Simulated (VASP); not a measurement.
## CrAgSe2: the band gap up a ladder of functionals

Wanted: bands and gap of CrAgSe2 from one functional after another. The levels: LDA, PBEsol, r2SCAN, TB-mBJ, LAK, TPSS, HSE06 and HSEsol. The start is a cell from a database of measured crystal structures.

Method: PBEsol, DFT+U (Cr d 4 eV), spin-polarised from a ferromagnetic start (one magnetic atom a cell); plane waves and PAW (Cr_pv, Ag, Se), in the first sound run; inputs show where later runs differ, in VASP 6.6.1.

**1. Starting point**

It takes space group R3m (No. 160, trigonal). The conventional cell has a = 3.682 Å, b = 3.682 Å, c = 21.230 Å, α = 90.00°, β = 90.00°, γ = 120.00°. Nearest to Cr lie 6 Se at 2.46 to 2.59 Å. Nearest to Ag lie 4 Se at 2.46 to 2.85 Å. Se has 1 Ag at 2.46 Å and 3 Cr at 2.59 Å nearest. Nearest to Se lie 3 Cr at 2.46 Å and 3 Ag at 2.85 Å. Farther neighbours and most contacts between anions are not listed.

**2. Magnetic order: ferromagnetic**

The properties of a magnet depend on its order, so a few collinear patterns are compared first on the cell as listed, beginning with all moments parallel. PBEsol restores the gradient expansion of exchange and is tuned for the cells of solids. A Hubbard U penalises fractional filling of the localised shell, which semilocal functionals favour.

INCAR reads:

```
SYSTEM = CrAgSe2
PREC = Accurate
ENCUT = 400
EDIFF = 1E-06
NELM = 100
ISMEAR = -1
SIGMA = 0.05
LREAL = .FALSE.
ALGO = Normal
GGA = PS
NBANDS = 27
ISPIN = 2
MAGMOM = 3 0 0 0
LDAU = .TRUE.
LDAUTYPE = 2
LDAUL = 2 -1 -1
LDAUU = 4 0 0
LDAUJ = 0 0 0
LDAUPRINT = 1
LASPH = .TRUE.
LMAXMIX = 4
LORBIT = 11
LWAVE = .FALSE.
LCHARG = .FALSE.
KPAR = 8
ISIF = 2
```

POSCAR reads:

```
CrAgSe2
1.0
    1.8410000000      1.0629018456      7.0766666667
   -1.8410000000      1.0629018456      7.0766666667
    0.0000000000     -2.1258036912      7.0766666667
Cr Ag Se
1 1 2
Direct
    0.0000000000      0.0000000000      0.0000000000
    0.1480000000      0.1480000000      0.1480000000
    0.2640000000      0.2640000000      0.2640000000
    0.7250000000      0.7250000000      0.7250000000
```

KPOINTS reads:

```
Automatic mesh
0
Gamma
7 7 7
0 0 0
```

The projector-augmented-wave data sets are Cr_pv, Ag and Se (PBE family, release 64).

On the command line:

```bash
mpirun -np 8 vasp_std
```

The program printed:

```text
[banner, memory and clock lines left out]
running    8 mpi-ranks, on    1 nodes
 distrk:  each k-point on    1 cores,    8 groups
 distr:  one band on    1 cores,    1 groups

 POSCAR found type information on POSCAR CrAgSe
 POSCAR found :  3 types and       4 ions
|                                                                             |
|           W    W    AA    RRRRR   N    N  II  N    N   GGGG   !!!           |
|           W    W   A  A   R    R  NN   N  II  NN   N  G    G  !!!           |
|           W    W  A    A  R    R  N N  N  II  N N  N  G       !!!           |
|           W WW W  AAAAAA  RRRRR   N  N N  II  N  N N  G  GGG   !            |
|           WW  WW  A    A  R   R   N   NN  II  N   NN  G    G                |
|           W    W  A    A  R    R  N    N  II  N    N   GGGG   !!!           |
|                                                                             |
|     For optimal performance we recommend to set                             |
|       NCORE = 2 up to number-of-cores-per-socket                            |
|     NCORE specifies how many cores store one orbital (NPAR=cpu/NCORE).      |
|     This setting can greatly improve the performance of VASP for DFT.       |
|     The default, NCORE=1 might be grossly inefficient on modern             |
|     multi-core architectures or massively parallel machines. Do your        |
|     Unfortunately you need to use the default for GW and RPA                |
|     calculations (for HF NCORE is supported but not extensively tested      |
|     yet).                                                                   |
|                                                                             |

|                                                                             |
|               ----> ADVICE to this user running VASP <----                  |
|                                                                             |
|     You enforced a specific xc type in the INCAR file but a different       |
|     [... a line on the potential file left out ...]
|     I HOPE YOU KNOW WHAT YOU ARE DOING!                                     |
|                                                                             |

 LDA part: xc-table for (Slater+PW92), standard interpolation
 POSCAR, INCAR and KPOINTS ok, starting setup
 FFT: planning ... GRIDC
 FFT: planning ... GRID_SOFT
 FFT: planning ... GRID
 WAVECAR not read
 entering main loop
       N       E                     dE             d eps       ncg     rms          rms(c)
DAV:   1     0.216338196571E+03    0.21634E+03   -0.15153E+04  5304   0.100E+03
DAV:   2    -0.850709043248E+01   -0.22485E+03   -0.21430E+03  5043   0.273E+02
DAV:   3    -0.201034731925E+02   -0.11596E+02   -0.11411E+02  5763   0.652E+01
DAV:   4    -0.202696847676E+02   -0.16621E+00   -0.16596E+00  5813   0.785E+00
DAV:   5    -0.202738829849E+02   -0.41982E-02   -0.41971E-02  6395   0.115E+00    0.133E+01
DAV:   6    -0.205746112776E+02   -0.30073E+00   -0.19658E+01  5200   0.387E+01    0.141E+01
DAV:   7    -0.197626253433E+02    0.81199E+00   -0.51715E+00  5585   0.310E+01    0.585E+00
DAV:   8    -0.197991485475E+02   -0.36523E-01   -0.35834E-01  5291   0.379E+00    0.291E+00
DAV:   9    -0.198103047808E+02   -0.11156E-01   -0.72959E-02  5900   0.242E+00    0.803E-01
DAV:  10    -0.198117642537E+02   -0.14595E-02   -0.12484E-02  6143   0.101E+00    0.200E-01
DAV:  11    -0.198120078445E+02   -0.24359E-03   -0.17280E-03  5826   0.246E-01    0.133E-01
DAV:  12    -0.198120866305E+02   -0.78786E-04   -0.28336E-04  6025   0.163E-01    0.733E-02
DAV:  13    -0.198120894220E+02   -0.27915E-05   -0.96663E-05  6155   0.101E-01    0.353E-02
DAV:  14    -0.198121069701E+02   -0.17548E-04   -0.29381E-05  5696   0.393E-02    0.137E-02
DAV:  15    -0.198121088221E+02   -0.18520E-05   -0.44547E-06  4928   0.172E-02    0.492E-03
DAV:  16    -0.198121088737E+02   -0.51665E-07   -0.31852E-07  2889   0.418E-03
   1 F= -.19812109E+02 E0= -.19810976E+02  d E =-.226591E-02  mag=     3.0039
```

Elapsed: 69 s, on 8 MPI ranks of AMD EPYC 9R14 (Zen 4), shared host; peak memory 3.8 GiB; 8.2 min of CPU time.

Lines that name or quote the potential files are left out of all logs, and their timing lines are given in words.

OUTCAR, selected parts (step 2):

```text
ion  position               nearest neighbor table
   1  0.000  0.000  0.000-   4 2.46   4 2.46   4 2.46   3 2.59   3 2.59   3 2.59   2 3.14
   2  0.148  0.148  0.148-   3 2.46   4 2.85   4 2.85   4 2.85   1 3.14
   3  0.264  0.264  0.264-   2 2.46   1 2.59   1 2.59   1 2.59
   4  0.725  0.725  0.725-   1 2.46   1 2.46   1 2.46   2 2.85   2 2.85   2 2.85

  LATTYP: Found a trigonal (rhomboedric) cell.
 ALAT       =     7.3890630289
 COS(alpha) =     0.8758465391

 Subroutine GETGRP returns: Found  6 space group operations
 (whereof  6 operations were pure point group operations)

The static configuration has the point symmetry C_3v.

 Found     44 irreducible k-points:

   k-points           NKPTS =     44   k-points in BZ     NKDIM =     44   number of bands    NBANDS=     27

   dimension x,y,z NGX =    48 NGY =   48 NGZ =   48
   dimension x,y,z NGXF=    96 NGYF=   96 NGZF=   96

   ENCUT  =  400.0 eV  29.40 Ry    5.42 a.u.  12.05 12.05 12.05*2*pi/ulx,y,z

   NELECT =      35.0000    total number of electrons

 k-points in reciprocal lattice and weights: Automatic mesh
   0.00000000  0.00000000  0.00000000       0.003
   0.14285714 -0.00000000  0.00000000       0.017
   0.28571429 -0.00000000  0.00000000       0.017
   0.42857143  0.00000000  0.00000000       0.017
   0.14285714  0.14285714  0.00000000       0.017
   0.28571429  0.14285714 -0.00000000       0.035
   0.42857143  0.14285714 -0.00000000       0.035
  -0.42857143  0.14285714 -0.00000000       0.035
  -0.28571429  0.14285714  0.00000000       0.035
[...]
0.42857143  0.42857143  0.42857143       0.006
  -0.42857143  0.42857143  0.42857143       0.017

atom =   1  type =  1  l = 2

 onsite density matrix

spin component  1

  0.7753 -0.0000 -0.0000 -0.2037 -0.0000
 -0.0000  0.6000 -0.0000  0.0000 -0.2037
 -0.0000 -0.0000  0.9088 -0.0000  0.0000
 -0.2037  0.0000 -0.0000  0.6000 -0.0000
 -0.0000 -0.2037  0.0000 -0.0000  0.7753

spin component  2

  0.0798 -0.0000  0.0000  0.0677 -0.0000
 -0.0000  0.1259  0.0000 -0.0000  0.0677
  0.0000  0.0000  0.0324  0.0000  0.0000
  0.0677 -0.0000  0.0000  0.1259 -0.0000
 -0.0000  0.0677  0.0000 -0.0000  0.0798

 occupancies and eigenvectors

  o =  0.0314  v =  0.0000  0.0000  0.0000  0.0000  0.0000 -0.8132  0.0000  0.0000  0.5820 -0.0000      0.0000  0.0000  0.0000  0.0000  0.0000  0.0000  0.0000  0.0000  0.0000  0.0000
  o =  0.0314  v =  0.0000  0.0000  0.0000  0.0000  0.0000  0.0000 -0.5820 -0.0000  0.0000  0.8132      0.0000  0.0000  0.0000  0.0000  0.0000  0.0000  0.0000  0.0000  0.0000  0.0000
  o =  0.0324  v =  0.0000  0.0000  0.0000  0.0000  0.0000  0.0000  0.0000 -1.0000  0.0000 -0.0000      0.0000  0.0000  0.0000  0.0000  0.0000  0.0000  0.0000  0.0000  0.0000  0.0000
  o =  0.1743  v =  0.0000  0.0000  0.0000  0.0000  0.0000  0.5820  0.0000  0.0000  0.8132 -0.0000      0.0000  0.0000  0.0000  0.0000  0.0000  0.0000  0.0000  0.0000  0.0000  0.0000
  o =  0.1743  v =  0.0000  0.0000  0.0000  0.0000  0.0000  0.0000  0.8132  0.0000 -0.0000  0.5820      0.0000  0.0000  0.0000  0.0000  0.0000  0.0000  0.0000  0.0000  0.0000  0.0000
  o =  0.4659  v =  0.5499  0.0000  0.0000  0.8352  0.0000  0.0000  0.0000  0.0000  0.0000  0.0000      0.0000  0.0000  0.0000  0.0000  0.0000  0.0000  0.0000  0.0000  0.0000  0.0000
  o =  0.4659  v =  0.0000  0.8352 -0.0000  0.0000  0.5499  0.0000  0.0000  0.0000  0.0000  0.0000      0.0000  0.0000  0.0000  0.0000  0.0000  0.0000  0.0000  0.0000  0.0000  0.0000
  o =  0.9088  v =  0.0000 -0.0000 -1.0000  0.0000  0.0000  0.0000  0.0000  0.0000  0.0000  0.0000      0.0000  0.0000  0.0000  0.0000  0.0000  0.0000  0.0000  0.0000  0.0000  0.0000
  o =  0.9094  v = -0.8352  0.0000  0.0000  0.5499  0.0000  0.0000  0.0000  0.0000  0.0000  0.0000      0.0000  0.0000  0.0000  0.0000  0.0000  0.0000  0.0000  0.0000  0.0000  0.0000
  o =  0.9094  v =  0.0000  0.5499 -0.0000  0.0000 -0.8352  0.0000  0.0000  0.0000  0.0000  0.0000      0.0000  0.0000  0.0000  0.0000  0.0000  0.0000  0.0000  0.0000  0.0000  0.0000

 average (electrostatic) potential at core
       1 -71.2094       2 -73.4146       3 -52.7569       4 -53.2079

 E-fermi :   5.1596

 spin component 1
 k-point     1 :       0.0000    0.0000    0.0000
  band No.  band energies     occupation
    ...
     13       1.3141      1.00000
     14       2.2150      1.00000
     15       2.4385      1.00000
     16       2.4385      1.00000
     17       4.0779      1.00000
     18       5.1848      0.37653
     19       5.1848      0.37653
     20       6.4157      0.00000
     21       7.0868      0.00000
     22       7.0868      0.00000
    ...

 k-point     2 :       0.1429   -0.0000    0.0000
  band No.  band energies     occupation
    ...
     15       2.2914      1.00000
     16       2.2958      1.00000
     17       4.0539      1.00000
     18       4.4836      1.00000
     19       4.9834      0.97138
     20       6.0129      0.00000
     21       6.9337      0.00000
     22       7.4602      0.00000
     23      10.5301      0.00000
     24      10.7735      0.00000
    ...

 k-point     3 :       0.2857   -0.0000    0.0000
  band No.  band energies     occupation
    ...
     15       2.0085      1.00000
     16       2.2525      1.00000
     17       3.0980      1.00000
     18       4.2571      1.00000
     19       4.3806      1.00000
     20       5.5511      0.00040
     21       6.7658      0.00000
     22       8.4656      0.00000
     23      10.1459      0.00000
     24      10.5295      0.00000
    ...

 k-point     4 :       0.4286    0.0000    0.0000
  band No.  band energies     occupation
    ...
     15       2.2619      1.00000
     16       2.5031      1.00000
     17       2.6652      1.00000
     18       3.4186      1.00000
     19       3.6995      1.00000
     20       5.8127      0.00000
     21       6.6922      0.00000
     22       8.8725      0.00000
     23       9.4745      0.00000
     24      10.0695      0.00000
    ...

 k-point     5 :       0.1429    0.1429    0.0000
  band No.  band energies     occupation
    ...
     15       2.3401      1.00000
     16       2.3430      1.00000
     17       3.8741      1.00000
     18       4.5551      0.99999
     19       4.9346      0.98902
     20       6.1562      0.00000
     21       6.9785      0.00000
     22       7.3747      0.00000
     23      10.5301      0.00000
     24      10.8043      0.00000
    ...

 k-point     6 :       0.2857    0.1429   -0.0000
  band No.  band energies     occupation
    ...
     15       2.0564      1.00000
     16       2.3798      1.00000
     17       3.2243      1.00000
     18       4.2030      1.00000
     19       4.5513      0.99999
     20       5.9935      0.00000
     21       6.2707      0.00000
     22       8.2839      0.00000
     23      10.5300      0.00000
     24      11.2412      0.00000
    ...

  Total        0.8673929      0.8673929      0.1090012      0.0000000      0.0000000      0.0000000
  in kB       16.7262859     16.7262859      2.1019143      0.0000000      0.0000000      0.0000000
  external PRESSURE =      11.8514954 kB  Pullay stress =       0.0000000 kB

  energy-cutoff  :      400.00
  volume of cell :       83.09
      direct lattice vectors                 reciprocal lattice vectors
     1.841000000  1.062901846  7.076666667     0.271591526  0.156803441  0.047103156
    -1.841000000  1.062901846  7.076666667    -0.271591526  0.156803441  0.047103156
     0.000000000 -2.125803691  7.076666667     0.000000000 -0.313606882  0.047103156

 POSITION                                       TOTAL-FORCE (eV/Angst)
 -----------------------------------------------------------------------------------
      0.00000      0.00000      0.00000         0.000000      0.000000     -1.877007
      0.00000      0.00000      3.14204         0.000000     -0.000000     -0.434760
      0.00000      0.00000      5.60472         0.000000     -0.000000      0.723354
      0.00000      0.00000     15.39175         0.000000     -0.000000      1.588413
 -----------------------------------------------------------------------------------
    total drift:                               -0.000000     -0.000000      0.000103

  FREE ENERGIE OF THE ION-ELECTRON SYSTEM (eV)
  ---------------------------------------------------
  free  energy   TOTEN  =       -19.8121088737 eV

  energy  without entropy=      -19.8098429654  energy(sigma->0) =      -19.81097592

 total charge
# of ion       s       p       d       tot
------------------------------------------
    1        0.279   6.273   4.078  10.630
    2        0.327   0.214   9.248   9.788
    3        1.447   2.375   0.038   3.860
    4        1.448   2.424   0.046   3.917
--------------------------------------------------
tot          3.500  11.286  13.409  28.195

 magnetization (x)
# of ion       s       p       d       tot
------------------------------------------
    1        0.038   0.041   3.206   3.284
    2       -0.004  -0.004  -0.018  -0.027
    3       -0.007  -0.185   0.006  -0.187
    4       -0.007  -0.127   0.012  -0.123
--------------------------------------------------
tot          0.020  -0.276   3.205   2.948

[... 6 further parts left out ...]
```

The k-mesh is coarse for a metal. The PAW data sets were made with PBE, which is usual practice but a small mismatch for other functionals.

Numbers from this step:

- electronic steps: 16
- electrons: 35
- bands: 27
- irreducible k points: 44
- symmetry operations: 6
- free energy (TOTEN): -19.81 eV
- energy at zero smearing: -19.81 eV
- Fermi energy: 5.160 eV
- pressure: 1.185 GPa
- moment of the cell, from the last line of the log: 3.004 μB
- metallic: yes

Spin moment in the PAW sphere by atom:

```csv
atom,spin moment in the PAW sphere (μB)
Cr1,3.28
Ag2,-0.03
Se3,-0.19
Se4,-0.12
```

Force by atom:

| atom | x (eV/Å) | y (eV/Å) | z (eV/Å) | size |
| --- | --- | --- | --- | --- |
| Cr1 | 0.00 | 0.00 | -1.88 | 1.88 |
| Ag2 | 0.00 | 0.00 | -0.43 | 0.43 |
| Se3 | 0.00 | 0.00 | 0.72 | 0.72 |
| Se4 | 0.00 | 0.00 | 1.59 | 1.59 |

The run ends ferromagnetic with a largest moment of 3.28 μB, and the mesh shows no gap.

[end of part 1 of 6]

[Lines on the potential files, build, host, timing and source positions are cut from VASP's logs without a mark.]

[Logs are printed without paths, hosts, clocks, repeated set-up lines and the standing remarks that a program may print on its own settings, such as how far it seeks lower states.]

[Hosts, paths, dates, database ids (printed as entryN), source tags and the programs' standing remarks are cut or masked in the printed files.]

[A measured line is paired with the nearest computed mode of its activity, which favours agreement.]

[In band tables of VASP the shares of atoms and orbitals are scaled to a sum of 1 inside the atoms' spheres.]
